# Which Raman line should a WSe₂ calculation be held to?

Two kinds of force set the zone-centre frequencies of 2H-WSe₂. Stiff W–Se bonds put the in-plane E2g mode and the out-of-plane A1g mode close together near 250 cm⁻¹. The weak coupling between layers sets the shear mode, ten times lower. Because E2g and A1g nearly coincide, a spectrum that doesn't separate them gives a number belonging to neither, and the choice of benchmark can decide the verdict.

These are the values from three papers; "nominal" marks an earlier experiment that [1] cites.

| quantity | paper | description | value | conditions | method and sample |
| --- | --- | --- | --- | --- | --- |
| In-plane vibration within the layers, E2g (cm⁻¹) | [2] | E2g(1) | 248 | room temperature | Raman, 633 nm; bulk flake from CVT crystal |
|  | [3] | E2g (in-plane) | 248.4 ± 0.5 | room temperature | Raman spectroscopy, 532 nm; freshly cleaved CVT-grown single crystal |
| In-plane vibration of selenium, E1g (cm⁻¹) | [1] | E1g at Gamma | 176 | room temperature | Raman spectroscopy, 488/532 nm; bulk WSe2 |
| Shear vibration of layers against each other, E2g (cm⁻¹) | [1] | E2g interlayer shear mode | 24 | room temperature | Raman spectroscopy, 488 nm; bulk WSe2 |
|  | [1], nominal | earlier experimental bulk E2g shear mode | 24 | – | literature experimental value for bulk WSe2, cited from ref. 43 |
| Out-of-plane vibration of selenium, A1g (cm⁻¹) | [2] | A1g | 251 | room temperature | polarised Raman, 633 nm; bulk flake from CVT crystal |

## Choosing the target

For E2g, take the 248 cm⁻¹ of [2]. That paper separates the modes by polarisation: A1g vanishes in crossed polarisation, and the peak that remains moves the opposite way with thickness.

The 248.4 cm⁻¹ of [3] looks like a confirmation but is a weaker one. [3] calls this peak E2g and, in line with some earlier reports, assigns A1g to another at 257.3 cm⁻¹. [2] examined a peak at 257 cm⁻¹ and took it for a two-phonon band, since it is broad and depends little on polarisation. [1] likewise assigns its bulk lines at 257 and 261 cm⁻¹ to two phonons. The calculations fit this reading: at no level is there a zone-centre mode between A1g and the infrared A2u mode near 300 cm⁻¹. The 257.3 is therefore not compared with A1g, and the 248.4 peak probably contains both modes.

The same objection applies to the 250 cm⁻¹ of [1], which that paper itself describes as E2g and A1g overlapped. It is left out because it can't be given to either.

For A1g, take the 251 cm⁻¹ of [2], good to about 1 cm⁻¹, since the paper also gives 250 for the bulk. The E1g and shear values of [1] carry a resolution of about 2 cm⁻¹. E1g is also forbidden in the backscattering geometry used, so its appearance needs some relaxation of the selection rule.

[1] and [2] also share a line near 309 cm⁻¹. It isn't compared because [1] assigns it to a mode that is silent in the bulk, while [2] suspects a combination involving the shear mode. The calculations favour the reading of [1]: they put a silent mode at 309.4 (LDA), 305.5 (PBE+D3(BJ)) and 300.0 cm⁻¹ (rev-vdW-DF2), whereas the shear and E2g frequencies add up to only about 270 cm⁻¹.

The tabled spectra of known temperature were taken at room temperature. A static, harmonic frequency should lie somewhat higher; this rough expectation gives a sign, not a correction.

## What the choice does

LDA is the simple reference, expected to bind too tightly. PBE+D3(BJ) adds pairwise dispersion to a gradient functional, and rev-vdW-DF2 builds dispersion into the correlation.

| quantity | measured range | LDA: value, place | PBE+D3(BJ): value, place | rev-vdW-DF2: value, place |
| --- | --- | --- | --- | --- |
| In-plane vibration within the layers, E2g (cm⁻¹) | 248 to 248.4 | 247.4, −0.6 (−0.2 %) | 242.3, −5.7 (−2.3 %) | 238.5, −9.5 (−3.8 %) |
| In-plane vibration of selenium, E1g (cm⁻¹) | 176 | 176.0, 0.0 | 172.8, −3.2 (−1.8 %) | 169.9, −6.1 (−3.5 %) |
| Shear vibration of layers against each other, E2g (cm⁻¹) | 24 | 25.0, +1.0 (+4.0 %) | 26.5, +2.5 (+10.4 %) | 22.5, −1.5 (−6.3 %) |
| Out-of-plane vibration of selenium, A1g (cm⁻¹) | 251 | 252.3, +1.3 (+0.5 %) | 250.8, −0.2 (−0.1 %) | 245.0, −6.0 (−2.4 %) |

Range: measured and cited values, without nominal or rough ones where firmer ones exist. Place: inside the range, or computed less its nearer end; for a wide or divided range, computed less its lower / upper end.

Settings of the self-consistent runs (cutoff, k mesh or basis, occupations): all levels: 600 eV, 9×9×2, gaussian 0.03 eV.

The verdict on PBE+D3(BJ) depends most on the benchmark. Against A1g it is 0.2 cm⁻¹ low; against E2g, 5.7 cm⁻¹ low; and against E1g, 3.2 cm⁻¹ low. Set against the unresolved 250 of [1], it would pass or fail according to which computed mode was picked. Had the 257.3 of [3] been taken as A1g, every level would have come out low, by 5.0 cm⁻¹ for LDA, 6.5 for PBE+D3(BJ) and 12.3 for rev-vdW-DF2.

The other verdicts are steadier. LDA stays within 1.3 cm⁻¹ of all four targets. rev-vdW-DF2 is low by 6.0 to 9.5 cm⁻¹ on the three modes within the layers, more than the resolution, and the expected thermal shift would widen these gaps. For the shear mode, LDA and rev-vdW-DF2 lie within the resolution and PBE+D3(BJ) only just outside it, so that row separates nothing, despite its large percentages.

LDA's success may be partly borrowed from its cell. The usual cell, as recalled, has a = 3.28 Å and c = 13.0 Å; LDA gives 3.255 and 12.82 Å. [3] finds that both peaks it follows rise with pressure, so a cell that is too small should raise the frequencies. If the cell error acts like pressure, the slope of the 248.4 cm⁻¹ peak in [3], 0.72 cm⁻¹ per GPa, and its bulk modulus of 72 GPa give a rough size: the LDA cell, about 3 % small in volume, would put E2g some 2 cm⁻¹ too high. By the same argument the large cell of rev-vdW-DF2, 3.303 and 13.1 Å, lowers E2g by only about 1 cm⁻¹, a small part of its miss. Geometry hardly explains the E2g miss of PBE+D3(BJ): its a of 3.281 Å matches the recalled value, and its short c of 12.79 Å acts mainly through the weak coupling between layers. In [2], going from a single layer to the bulk lowers E2g by only about 1.3 cm⁻¹. None of the runs includes spin–orbit coupling, whose effect here is untested, so the whole of that miss can't be charged to the functional.

The splitting is a further check. [2] puts A1g 3 cm⁻¹ above E2g, or 2 with its other A1g value. LDA gives 4.8, rev-vdW-DF2 6.5 and PBE+D3(BJ) 8.5 cm⁻¹. Overlap of the measured peaks can hardly explain this: in crossed polarisation [2] sees E2g without A1g, and in parallel polarisation E2g is only a small shoulder.

## The runs

The VASP calculation first relaxes the cell and atoms, then displaces the atoms by 0.015 Å (`IBRION = 6`, `POTIM = 0.015`). In the LDA output below, A1g is line 3, E2g lines 7 and 8, E1g lines 9 and 10, and the shear mode lines 14 and 15. The last three lines are the acoustic modes, which should be zero and very nearly are.

The input:

```
=== INCAR.step1 ===
SYSTEM = WSe2
PREC = Accurate
ENCUT = 600
EDIFF = 1E-8
ISMEAR = 0
SIGMA = 0.03
LREAL = .False.
LASPH = .True.
NELM = 80
ALGO = Normal
ISIF = 3
LWAVE = .False.
LCHARG = .False.
KPAR = 2
IBRION = 2
NSW = 40
EDIFFG = -0.002
=== INCAR.step2 ===
SYSTEM = WSe2
PREC = Accurate
ENCUT = 600
EDIFF = 1E-8
ISMEAR = 0
SIGMA = 0.03
LREAL = .False.
LASPH = .True.
NELM = 80
ALGO = Normal
ISIF = 2
LWAVE = .False.
LCHARG = .False.
KPAR = 2
IBRION = 6
NFREE = 2
POTIM = 0.015
NSW = 1
=== KPOINTS ===
Automatic mesh
0
Gamma
  9 9 2
  0 0 0
=== POSCAR at the start ===
WSe2
1.0
    3.2551048316     -0.0000000000      0.0000000000
   -1.6275524158      2.8190034762     -0.0000000000
    0.0000000000      0.0000000000     12.8223122444
  W               Se
     2     4
Direct
     0.3333333332999970    0.6666666667000030    0.2500000000000000
     0.6666666667000030    0.3333333332999970    0.7500000000000000
     0.3333333332999970    0.6666666667000030    0.6197343881858570
     0.6666666667000030    0.3333333332999970    0.1197343881858571
     0.3333333332999970    0.6666666667000030    0.8802656118141430
     0.6666666667000030    0.3333333332999970    0.3802656118141429
=== PAW datasets ===
W_sv Se (LDA set)
[the cell comes from an earlier relaxation]
```

Command:

```
cp INCAR.step1 INCAR
mpirun -np 2 vasp_std > vasp.out
cp CONTCAR POSCAR
cp INCAR.step2 INCAR
mpirun -np 2 vasp_std > vasp.out
```

Printed output ([...] marks what is left out):

```
--- OSZICAR ---
[last line of the first step]
   6 F= -.48493042E+02 E0= -.48493042E+02  d E =-.199595E-05
--- OUTCAR ---
 The point group associated with its full space group is D_6h.
 Subroutine INISYM returns: Found 24 space group operations
 Found     24 irreducible k-points:
[...]
   1 f  =    9.275483 THz    58.279580 2PiTHz  309.396815 cm-1    38.360299 meV
   2 f  =    9.203387 THz    57.826588 2PiTHz  306.991957 cm-1    38.062135 meV
   3 f  =    7.562963 THz    47.519500 2PiTHz  252.273303 cm-1    31.277889 meV
   4 f  =    7.479455 THz    46.994801 2PiTHz  249.487762 cm-1    30.932526 meV
   5 f  =    7.423874 THz    46.645574 2PiTHz  247.633773 cm-1    30.702661 meV
   6 f  =    7.423874 THz    46.645574 2PiTHz  247.633773 cm-1    30.702661 meV
   7 f  =    7.417953 THz    46.608376 2PiTHz  247.436293 cm-1    30.678177 meV
   8 f  =    7.417953 THz    46.608376 2PiTHz  247.436293 cm-1    30.678177 meV
   9 f  =    5.275581 THz    33.147454 2PiTHz  175.974448 cm-1    21.818041 meV
  10 f  =    5.275581 THz    33.147454 2PiTHz  175.974448 cm-1    21.818041 meV
  11 f  =    5.225850 THz    32.834985 2PiTHz  174.315597 cm-1    21.612370 meV
  12 f  =    5.225850 THz    32.834985 2PiTHz  174.315597 cm-1    21.612370 meV
  13 f  =    1.146631 THz     7.204497 2PiTHz   38.247505 cm-1     4.742084 meV
  14 f  =    0.748066 THz     4.700239 2PiTHz   24.952804 cm-1     3.093752 meV
  15 f  =    0.748066 THz     4.700239 2PiTHz   24.952804 cm-1     3.093752 meV
  16 f/i=    0.000003 THz     0.000018 2PiTHz    0.000096 cm-1     0.000012 meV
  17 f/i=    0.000003 THz     0.000018 2PiTHz    0.000096 cm-1     0.000012 meV
  18 f/i=    0.000171 THz     0.001072 2PiTHz    0.005690 cm-1     0.000705 meV
```

It took 13 min of wall time (26 min of CPU time) on 2 MPI ranks of Intel Xeon Platinum 8488C (Sapphire Rapids), shared host; peak memory 0.61 GiB.

The rev-vdW-DF2 run changes the functional, the relaxed cell and the PAW datasets. Its lines 5 to 8 hold E2g and its infrared partner E1u, both 238.5 cm⁻¹ after rounding.

The input, as changes against the previous one (- removed, + added):

```diff
+INCAR.step1: AGGAC = 0.0
+INCAR.step1: GGA = MK
+INCAR.step1: LUSE_VDW = T
+INCAR.step1: PARAM1 = 0.1234
+INCAR.step1: PARAM2 = 0.711357
+INCAR.step1: ZAB_VDW = -1.8867
+INCAR.step2: AGGAC = 0.0
+INCAR.step2: GGA = MK
+INCAR.step2: LUSE_VDW = T
+INCAR.step2: PARAM1 = 0.1234
+INCAR.step2: PARAM2 = 0.711357
+INCAR.step2: ZAB_VDW = -1.8867
-POSCAR: 3.25510 -0.00000 0.00000
-POSCAR: -1.62755 2.81900 -0.00000
-POSCAR: 0.00000 0.00000 12.82231
+POSCAR: 3.30314 0.00000 -0.00000
+POSCAR: -1.65157 2.86060 0.00000
+POSCAR: 0.00000 0.00000 13.09819
-POSCAR: 0.33333 0.66667 0.61973
-POSCAR: 0.66667 0.33333 0.11973
-POSCAR: 0.33333 0.66667 0.88027
-POSCAR: 0.66667 0.33333 0.38027
-PAW: W_sv Se (LDA set)
+POSCAR: 0.33333 0.66667 0.62119
+POSCAR: 0.66667 0.33333 0.12119
+POSCAR: 0.33333 0.66667 0.87881
+POSCAR: 0.66667 0.33333 0.37881
+PAW: W_sv Se (PBE set)
```

Command:

```
cp INCAR.step1 INCAR
mpirun -np 2 vasp_std > vasp.out
cp CONTCAR POSCAR
cp INCAR.step2 INCAR
mpirun -np 2 vasp_std > vasp.out
```

What it prints ([...] marks what is left out):

```
--- OSZICAR ---
[last line of the first step]
   5 F= -.32450139E+02 E0= -.32450139E+02  d E =-.127627E-05
--- OUTCAR ---
 The point group associated with its full space group is D_6h.
 Subroutine INISYM returns: Found 24 space group operations
 Found     24 irreducible k-points:
[...]
   1 f  =    8.994924 THz    56.516775 2PiTHz  300.038373 cm-1    37.200000 meV
   2 f  =    8.919752 THz    56.044455 2PiTHz  297.530902 cm-1    36.889114 meV
   3 f  =    7.345524 THz    46.153286 2PiTHz  245.020294 cm-1    30.378631 meV
   4 f  =    7.234058 THz    45.452929 2PiTHz  241.302211 cm-1    29.917648 meV
   5 f  =    7.151487 THz    44.934116 2PiTHz  238.547918 cm-1    29.576159 meV
   6 f  =    7.151487 THz    44.934116 2PiTHz  238.547918 cm-1    29.576159 meV
   7 f  =    7.149204 THz    44.919776 2PiTHz  238.471790 cm-1    29.566720 meV
   8 f  =    7.149204 THz    44.919776 2PiTHz  238.471790 cm-1    29.566720 meV
   9 f  =    5.092516 THz    31.997219 2PiTHz  169.868035 cm-1    21.060943 meV
  10 f  =    5.092516 THz    31.997219 2PiTHz  169.868035 cm-1    21.060943 meV
  11 f  =    5.045654 THz    31.702776 2PiTHz  168.304886 cm-1    20.867137 meV
  12 f  =    5.045654 THz    31.702776 2PiTHz  168.304886 cm-1    20.867137 meV
  13 f  =    1.132450 THz     7.115391 2PiTHz   37.774453 cm-1     4.683433 meV
  14 f  =    0.674356 THz     4.237101 2PiTHz   22.494081 cm-1     2.788909 meV
  15 f  =    0.674356 THz     4.237101 2PiTHz   22.494081 cm-1     2.788909 meV
  16 f/i=    0.000108 THz     0.000682 2PiTHz    0.003618 cm-1     0.000449 meV
  17 f/i=    0.000384 THz     0.002415 2PiTHz    0.012819 cm-1     0.001589 meV
  18 f/i=    0.000384 THz     0.002415 2PiTHz    0.012819 cm-1     0.001589 meV
```

It took 31 min of wall time (62 min of CPU time) on 2 MPI ranks of Intel Xeon 6975P-C (Granite Rapids), shared host; peak memory 0.94 GiB.

The single runs behind the table took 26 to 62 min of CPU time on unlike, shared processors, which ranks no level by cost. Phonon runs with PBE and r2SCAN were planned but didn't finish in time. Meta-GGA and nonlocal van der Waals levels have no linear-response run, and so no longitudinal modes; the Raman modes compared here carry no dipole and need none.

## The largest open doubt

The E2g target rests on one bulk flake, though [2] reports that its assignment agrees with an earlier study. [3] used 532 nm light, and at that wavelength [2] scales its own WSe₂ spectra to the A1g peak, which suggests that A1g dominates there. If the 248.4 cm⁻¹ peak is mostly A1g, it no longer supports the E2g value and instead lies 2.6 cm⁻¹ below the A1g of [2], or 1.6 below its other A1g value, in both cases beyond the calibration uncertainty of 0.5 cm⁻¹ in [3]. Pressure doesn't explain such a gap: the first spectrum that [3] names was taken at 0.3 GPa, which by its own slope would raise the peak, and by only about 0.2 cm⁻¹. Parallel and crossed spectra of a crystal like that of [3], taken with 532 nm light outside the pressure cell, would show which mode the peak belongs to.

Not tabled: 2 values judged unlike the model in sample, phase or kind, or repeated from another paper; 1 with no like computed quantity.

The papers:

[1] "Unveiling the complex phonon nature and phonon cascades in 1L to 5L WSe2 using multiwavelength excitation Raman scattering" (2024, doi:10.1039/d4na00399c)  
[2] "Lattice dynamics in mono- and few-layer sheets of WS2 and WSe2" (2013, arXiv:1304.0911)  
[3] "Pressure-induced iso-structural phase transition and metallization in WSe2" (2017, doi:10.1038/srep46694)
